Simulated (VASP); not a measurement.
# CaGe2Au2 (I4/mmm) in VASP: notebook

Runs on CaGe2Au2. Level: PBEsol. Tasks: single point.

All numbers are computed with VASP 6.6.1; they aren't measurements. Logs are shortened: lines on timing, memory, paths and dates and some standing lists are left out, and cuts for length are marked.

### 1 The cell of the first run

It takes space group I4/mmm (No. 139, tetragonal). Conventional cell: a = 4.183 Å, b = 4.183 Å, c = 10.110 Å, α = 90.00°, β = 90.00°, γ = 90.00°. Within 4.2 Å of Ca (site symmetry 4/mmm) lie 10 Ge at 3.17 to 3.91 Å and 8 Au at 3.28 Å and 4 Ca at 4.18 Å. Within 3.0 Å of Ge (site symmetry 4mm) lie 1 Ge at 2.29 Å and 4 Au at 2.51 Å. Within 3.3 Å of Au (site symmetry -4m2) lie 4 Ge at 2.51 Å and 4 Au at 2.96 Å and 4 Ca at 3.28 Å.

### 2 Single point, PBEsol (17.69 Å³/atom)

Contents of INCAR:

```
SYSTEM = CaGe2Au2
ALGO = Fast
EDIFF = 1E-6
ENCUT = 520
GGA = PS
ISIF = 2
ISMEAR = 0
LASPH = .TRUE.
LCHARG = .FALSE.
LREAL = .FALSE.
LWAVE = .FALSE.
NBANDS = 38
NELM = 60
PREC = Accurate
SIGMA = 0.1
```

Contents of KPOINTS:

```
k-points
0
G
  12 12 12
  0 0 0
```

Contents of POSCAR:

```
CaGe2Au2
1.0
   -2.0915967553      2.0915967553      5.0552365179
    2.0915967553     -2.0915967553      5.0552365179
    2.0915967553      2.0915967553     -5.0552365179
Ca Ge Au
1 2 2
Direct
    0.0000000000      0.0000000000      0.0000000000
    0.3867671339      0.3867671339      0.0000000000
    0.6132328661      0.6132328661      0.0000000000
    0.7500000000      0.2500000000      0.5000000000
    0.2500000000      0.7500000000      0.5000000000
```

Potentials or basis: VASP PAW PBE potentials, release 64 (Ca_sv, Ge_d, Au).

Started as:

```sh
$ cat potpaw_PBE.64/Ca_sv/POTCAR potpaw_PBE.64/Ge_d/POTCAR potpaw_PBE.64/Au/POTCAR > POTCAR
$ mpirun -np 1 vasp_std > vasp.out
```

OUTCAR:

```text
SYSTEM = CaGe2Au2
   EDIFF = 1E-6
   ENCUT = 520
   GGA = PS
   ISIF = 2
   ISMEAR = 0
   LASPH = .TRUE.
   LREAL = .FALSE.
   NELM = 60
   PREC = Accurate

 ion  position               nearest neighbor table
   1  0.000  0.000  0.000-   4 3.28   5 3.28   4 3.28   5 3.28   4 3.28   5 3.28   4 3.28   5 3.28

   2  0.387  0.387  0.000-   3 2.29   5 2.51   4 2.51   4 2.51   5 2.51
   3  0.613  0.613  0.000-   2 2.29   4 2.51   5 2.51   4 2.51   5 2.51
   4  0.750  0.250  0.500-   2 2.51   3 2.51   2 2.51   3 2.51   5 2.96   5 2.96   5 2.96   5 2.96
                             1 3.28   1 3.28   1 3.28   1 3.28
   5  0.250  0.750  0.500-   2 2.51   3 2.51   2 2.51   3 2.51   4 2.96   4 2.96   4 2.96   4 2.96
                             1 3.28   1 3.28   1 3.28   1 3.28

  LATTYP: Found a body centered tetragonal cell.
 ALAT       =     4.1831935106
 C/A-ratio  =     2.4169269268

  Lattice vectors:

 A1 = (  -2.0915967553,   2.0915967553,   5.0552365179)
 A2 = (   2.0915967553,  -2.0915967553,   5.0552365179)
 A3 = (   2.0915967553,   2.0915967553,  -5.0552365179)

Analysis of symmetry for initial positions (statically):
=====================================================================
 Subroutine PRICEL returns:
 Original cell was already a primitive cell.

 Routine SETGRP: Setting up the symmetry group for a
 body centered tetragonal supercell.

 Subroutine GETGRP returns: Found 16 space group operations
 (whereof 16 operations were pure point group operations)
 out of a pool of 16 trial point group operations.

The static configuration has the point symmetry D_4h.

Analysis of symmetry for dynamics (positions and initial velocities):
=====================================================================
 Subroutine PRICEL returns:
 Original cell was already a primitive cell.

 Routine SETGRP: Setting up the symmetry group for a
 body centered tetragonal supercell.

 Subroutine GETGRP returns: Found 16 space group operations
 (whereof 16 operations were pure point group operations)
 out of a pool of 16 trial point group operations.

The dynamic configuration has the point symmetry D_4h.

 Subroutine INISYM returns: Found 16 space group operations
 (whereof 16 operations are pure point group operations),
 and found     1 'primitive' translations

----------------------------------------------------------------------------------------

                                     Primitive cell

  volume of cell :      88.4621

  direct lattice vectors                    reciprocal lattice vectors
    -2.091596755  2.091596755  5.055236518     0.000000000  0.239051815  0.098907341
     2.091596755 -2.091596755  5.055236518     0.239051815  0.000000000  0.098907341
     2.091596755  2.091596755 -5.055236518     0.239051815  0.239051815  0.000000000

  length of vectors
     5.857044496  5.857044496  5.857044496     0.258705300  0.258705300  0.338070318

  position of ions in fractional coordinates (direct lattice)
     0.000000000  0.000000000  0.000000000
     0.386767134  0.386767134  0.000000000
     0.613232866  0.613232866  0.000000000
     0.750000000  0.250000000  0.500000000
     0.250000000  0.750000000  0.500000000

  ion indices of the primitive-cell ions
   primitive index   ion index
                 1           1
                 2           2
                 3           3
                 4           4
                 5           5

----------------------------------------------------------------------------------------

 KPOINTS: k-points

Automatic generation of k-mesh.
 Grid dimensions read from file:
 generate k-points for:   12   12   12

 Generating k-lattice:

  Cartesian coordinates                     Fractional coordinates (reciprocal lattice)
     0.000000000  0.019920985  0.008242278     0.083333333 -0.000000000  0.000000000
     0.019920985  0.000000000  0.008242278    -0.000000000  0.083333333  0.000000000
     0.019920985  0.019920985  0.000000000     0.000000000  0.000000000  0.083333333

  Length of vectors
     0.021558775  0.021558775  0.028172527

  Shift w.r.t. Gamma in fractional coordinates (k-lattice)
     0.000000000  0.000000000  0.000000000

 Subroutine IBZKPT returns following result:
 ===========================================

 Found    163 irreducible k-points:

 Following reciprocal coordinates:
            Coordinates               Weight
  0.000000  0.000000  0.000000      1.000000
  0.083333  0.000000 -0.000000      8.000000
  0.166667  0.000000  0.000000      8.000000
  0.250000  0.000000  0.000000      8.000000
  0.333333  0.000000 -0.000000      8.000000
  0.416667  0.000000  0.000000      8.000000
[... 16 lines left out ...]
  0.500000  0.166667  0.000000     16.000000
 -0.416667  0.166667  0.000000     16.000000
 [... further k-points ...]
   k-points           NKPTS =    163   k-points in BZ     NKDIM =    163   number of bands    NBANDS=     38
   number of dos      NEDOS =    301   number of ions     NIONS =      5
   total plane-waves  NPLWV = 110592
   dimension x,y,z NGX =    48 NGY =   48 NGZ =   48
   dimension x,y,z NGXF=    96 NGYF=   96 NGZF=   96
   ions per type =               1   2   2
   NGX,Y,Z   is equivalent  to a cutoff of  13.62, 13.62, 13.62 a.u.
   NGXF,Y,Z  is equivalent  to a cutoff of  27.25, 27.25, 27.25 a.u.
 SYSTEM =  CaGe2Au2
   PREC   = accura    normal or accurate (medium, high low for compatibility)
   ISTART =      0    job   : 0-new  1-cont  2-samecut
   ICHARG =      2    charge: 1-file 2-atom 10-const
   ISPIN  =      1    spin polarized calculation?
   LNONCOLLINEAR =      F non collinear calculations
   LSORBIT =      F    spin-orbit coupling
   LASPH  =      T    aspherical Exc in radial PAW
   ENCUT  =  520.0 eV  38.22 Ry    6.18 a.u.  10.89 10.89 10.89*2*pi/ulx,y,z
   NELM   =     60;   NELMIN=  2; NELMDL= -5     # of ELM steps
   EDIFF  = 0.1E-05   stopping-criterion for ELM
   LREAL  =      F    real-space projection
   EDIFFG = 0.1E-04   stopping-criterion for IOM
   NSW    =      0    number of steps for IOM
   IBRION =     -1    ionic relax: 0-MD 1-quasi-New 2-CG
   NFREE  =      0    steps in history (QN), initial steepest desc. (CG)
   ISIF   =      2    stress and relaxation
   ISYM   =      2    0-nonsym 1-usesym 2-fastsym
   POTIM  = 0.5000    time-step for ionic-motion
   TEBEG  =    0.0;   TEEND  =   0.0 temperature during run
   PSTRESS=    0.0 pullay stress
   NELECT =      60.0000    total number of electrons
   NUPDOWN=      -1.0000    fix difference up-down
   EMIN   =  10.00;   EMAX   =-10.00  energy-range for DOS
   EFERMI =   0.00;   METHOD = LEGACY
   ISMEAR =     0;   SIGMA  =   0.10  broadening in eV -4-tet -1-fermi 0-gaus
   EFERMI_NEDOS =   21; number of points for ismear=-14 and -15
   IALGO  =     68    algorithm
   IMIX   =      4    mixing-type and parameters
     AMIX     =   0.40;   BMIX     =  1.00
     AMIX_MAG =   1.60;   BMIX_MAG =  1.00
  volume/ion in A,a.u.               =      17.69       119.39
  Fermi-wavevector in a.u.,A,eV,Ry     =   1.438377  2.718139 28.149487  2.068929
  Thomas-Fermi vector in A             =   2.557351
   LORBIT       =      0    0 simple, 1 ext, 2 COOP (PROOUT), +10 PAW based schemes
   GGA     = PS    functional components
   LHFCALC =     F    Hartree Fock is set to
   AEXX    =    0.0000 exact exchange contribution
   IVDW    =     0    specifies the selected vdW correction
   LEPSILON=     F    determine dielectric tensor
   LRPA    =     F    only Hartree local field effects (RPA)
 non-spin polarized calculation
 RMM-DIIS sequential band-by-band and
 Gauss-broadening in eV      SIGMA  =   0.10
  energy-cutoff  :      520.00
  volume of cell :       88.46
 maximum number of plane-waves:      2398
 NGX is ok and might be reduce to    48
   NGX = 21   NGY = 21   NGZ = 21

 number of electron      59.9999999 magnetization

 Free energy of the ion-electron system (eV)
  ---------------------------------------------------
  ext. energy  EPLUGINS =         0.00000000
  ---------------------------------------------------
  free energy    TOTEN  =       -21.75023322 eV

  energy without entropy =      -21.74530649  energy(sigma->0) =      -21.74776986

 E-fermi :   8.2009     XC(G=0): -11.8617

 val. band max:        8.1892482115   @ k =  -0.1667   0.1667   0.0833
 cond. band min:       8.2216752804   @ k =   0.0833   0.0833   0.0833
 fundamental gap:      0.0324270689
 Fermi energy:         8.2008824252

 k-point     1 :       0.0000    0.0000    0.0000
  band No.  band energies     occupation
      1     -32.4378      2.00000
      2     -16.7925      2.00000
      3     -16.6574      2.00000
      4     -16.6574      2.00000
      5     -16.5601      2.00000
      6     -16.5463      2.00000
[... 30 lines left out ...]
     37      13.4888      0.00000
     38      13.4913      0.00000

 k-point     2 :       0.0833    0.0000   -0.0000
  band No.  band energies     occupation
      1     -32.4376      2.00000
      2     -16.7925      2.00000
      3     -16.6576      2.00000
      4     -16.6573      2.00000
      5     -16.5602      2.00000
      6     -16.5464      2.00000
[... 30 lines left out ...]
     37      12.7327      0.00000
     38      13.4508      0.00000

 k-point     3 :       0.1667    0.0000    0.0000
  band No.  band energies     occupation
      1     -32.4371      2.00000
      2     -16.7923      2.00000
      3     -16.6583      2.00000
      4     -16.6573      2.00000
      5     -16.5603      2.00000
      6     -16.5467      2.00000
[... 30 lines left out ...]
     37      12.7135      0.00000
     38      13.3000      0.00000

 k-point     4 :       0.2500    0.0000    0.0000
  band No.  band energies     occupation
      1     -32.4365      2.00000
      2     -16.7922      2.00000
      3     -16.6593      2.00000
      4     -16.6572      2.00000
      5     -16.5604      2.00000
      6     -16.5472      2.00000
[... 30 lines left out ...]
     37      12.9991      0.00000
     38      13.0375      0.00000
[... 703 lines left out ...]
      4     -16.6585      2.00000
      5     -16.5602      2.00000
      6     -16.5468      2.00000
[... 30 lines left out ...]
     37      13.2725      0.00000
     38      13.8133      0.00000

 k-point    23 :       0.5000    0.1667    0.0000
  band No.  band energies     occupation
      1     -32.4346      2.00000
      2     -16.7915      2.00000
      3     -16.6618      2.00000
      4     -16.6585      2.00000
      5     -16.5598      2.00000
      6     -16.5471      2.00000
[... 30 lines left out ...]
     37      13.4299      0.00000
     38      13.6399      0.00000

 k-point    24 :      -0.4167    0.1667    0.0000
  band No.  band energies     occupation
      1     -32.4348      2.00000
      2     -16.7915      2.00000
      3     -16.6615      2.00000
      4     -16.6584      2.00000
      5     -16.5595      2.00000
      6     -16.5473      2.00000
[... 30 lines left out ...]
     37      13.3269      0.00000
     38      13.7994      0.00000

 [... further k-points ...]
[... 5 lines left out ...]
  --------------------------------------------------------------------------------------
  -------------------------------------------------------------------------------------
  Total        8.1320780      8.1320780      8.1155754      0.0000000     -0.0000000      0.0000000
  in kB      147.2837149    147.2837149    146.9848282      0.0000000     -0.0000000      0.0000000
  external PRESSURE =     147.1840860 kB  Pullay stress =       0.0000000 kB

 VOLUME and BASIS-vectors are now :
 -----------------------------------------------------------------------------
  energy-cutoff  :      520.00
  volume of cell :       88.46
      direct lattice vectors                 reciprocal lattice vectors
    -2.091596755  2.091596755  5.055236518     0.000000000  0.239051815  0.098907341
     2.091596755 -2.091596755  5.055236518     0.239051815  0.000000000  0.098907341
     2.091596755  2.091596755 -5.055236518     0.239051815  0.239051815  0.000000000

 POSITION                                       TOTAL-FORCE (eV/Angst)
 -----------------------------------------------------------------------------------
      0.00000      0.00000      0.00000        -0.000000     -0.000000     -0.000000
      0.00000      0.00000      3.91040         0.000000      0.000000      0.001150
      0.00000      0.00000      6.20007         0.000000      0.000000     -0.001150
     -0.00000      2.09160      2.52762        -0.000000     -0.000000     -0.000000
      2.09160     -0.00000      2.52762        -0.000000     -0.000000     -0.000000
 -----------------------------------------------------------------------------------
    total drift:                                0.000000      0.000000     -0.000000

  FREE ENERGIE OF THE ION-ELECTRON SYSTEM (eV)
  ---------------------------------------------------
  free  energy   TOTEN  =       -21.7502332198 eV

  energy  without entropy=      -21.7453064902  energy(sigma->0) =      -21.74776986
```

Run time: 54 min. Hardware: 1 thread of Intel Xeon Platinum 8259CL at 2.50GHz (Skylake/Cascade Lake), shared host; peak memory 0.71 GiB.

What came out:

```yaml
Free_energy: -21.7502 eV
Pressure: 14.7 GPa
Band_gap_on_the_k_mesh: zero (bands 30 and 31 overlap by 3.33 eV)
```

Levels at points of the mesh, in eV from the Fermi level:
```tsv
k point	band 27	band 28	band 29	band 30	band 31	band 32	band 33	band 34
(0.00, 0.00, 0.00)	-3.07	-1.52	-1.52	0.39	0.96	0.96	1.94	2.67
(0.50, 0.00, 0.00)	-4.59	-2.76	-0.60	0.71	1.42	2.33	2.75	3.07
(0.50, 0.50, 0.00)	-3.86	-3.07	-2.37	-2.07	-1.49	2.55	3.17	3.86
(0.50, 0.50, 0.50)	-2.11	-2.11	-0.35	0.44	1.63	2.93	3.32	3.45
```

Caveat: the cell stands under pressure; the PAW data sets were made with another functional, which shifts forces and pressure a little; spin-orbit coupling is left out, which moves the levels of the heavy elements.

(Part 1 of 2 ends here.)

The gap in the log of VASP goes by the Fermi energy; the results here count the filled bands.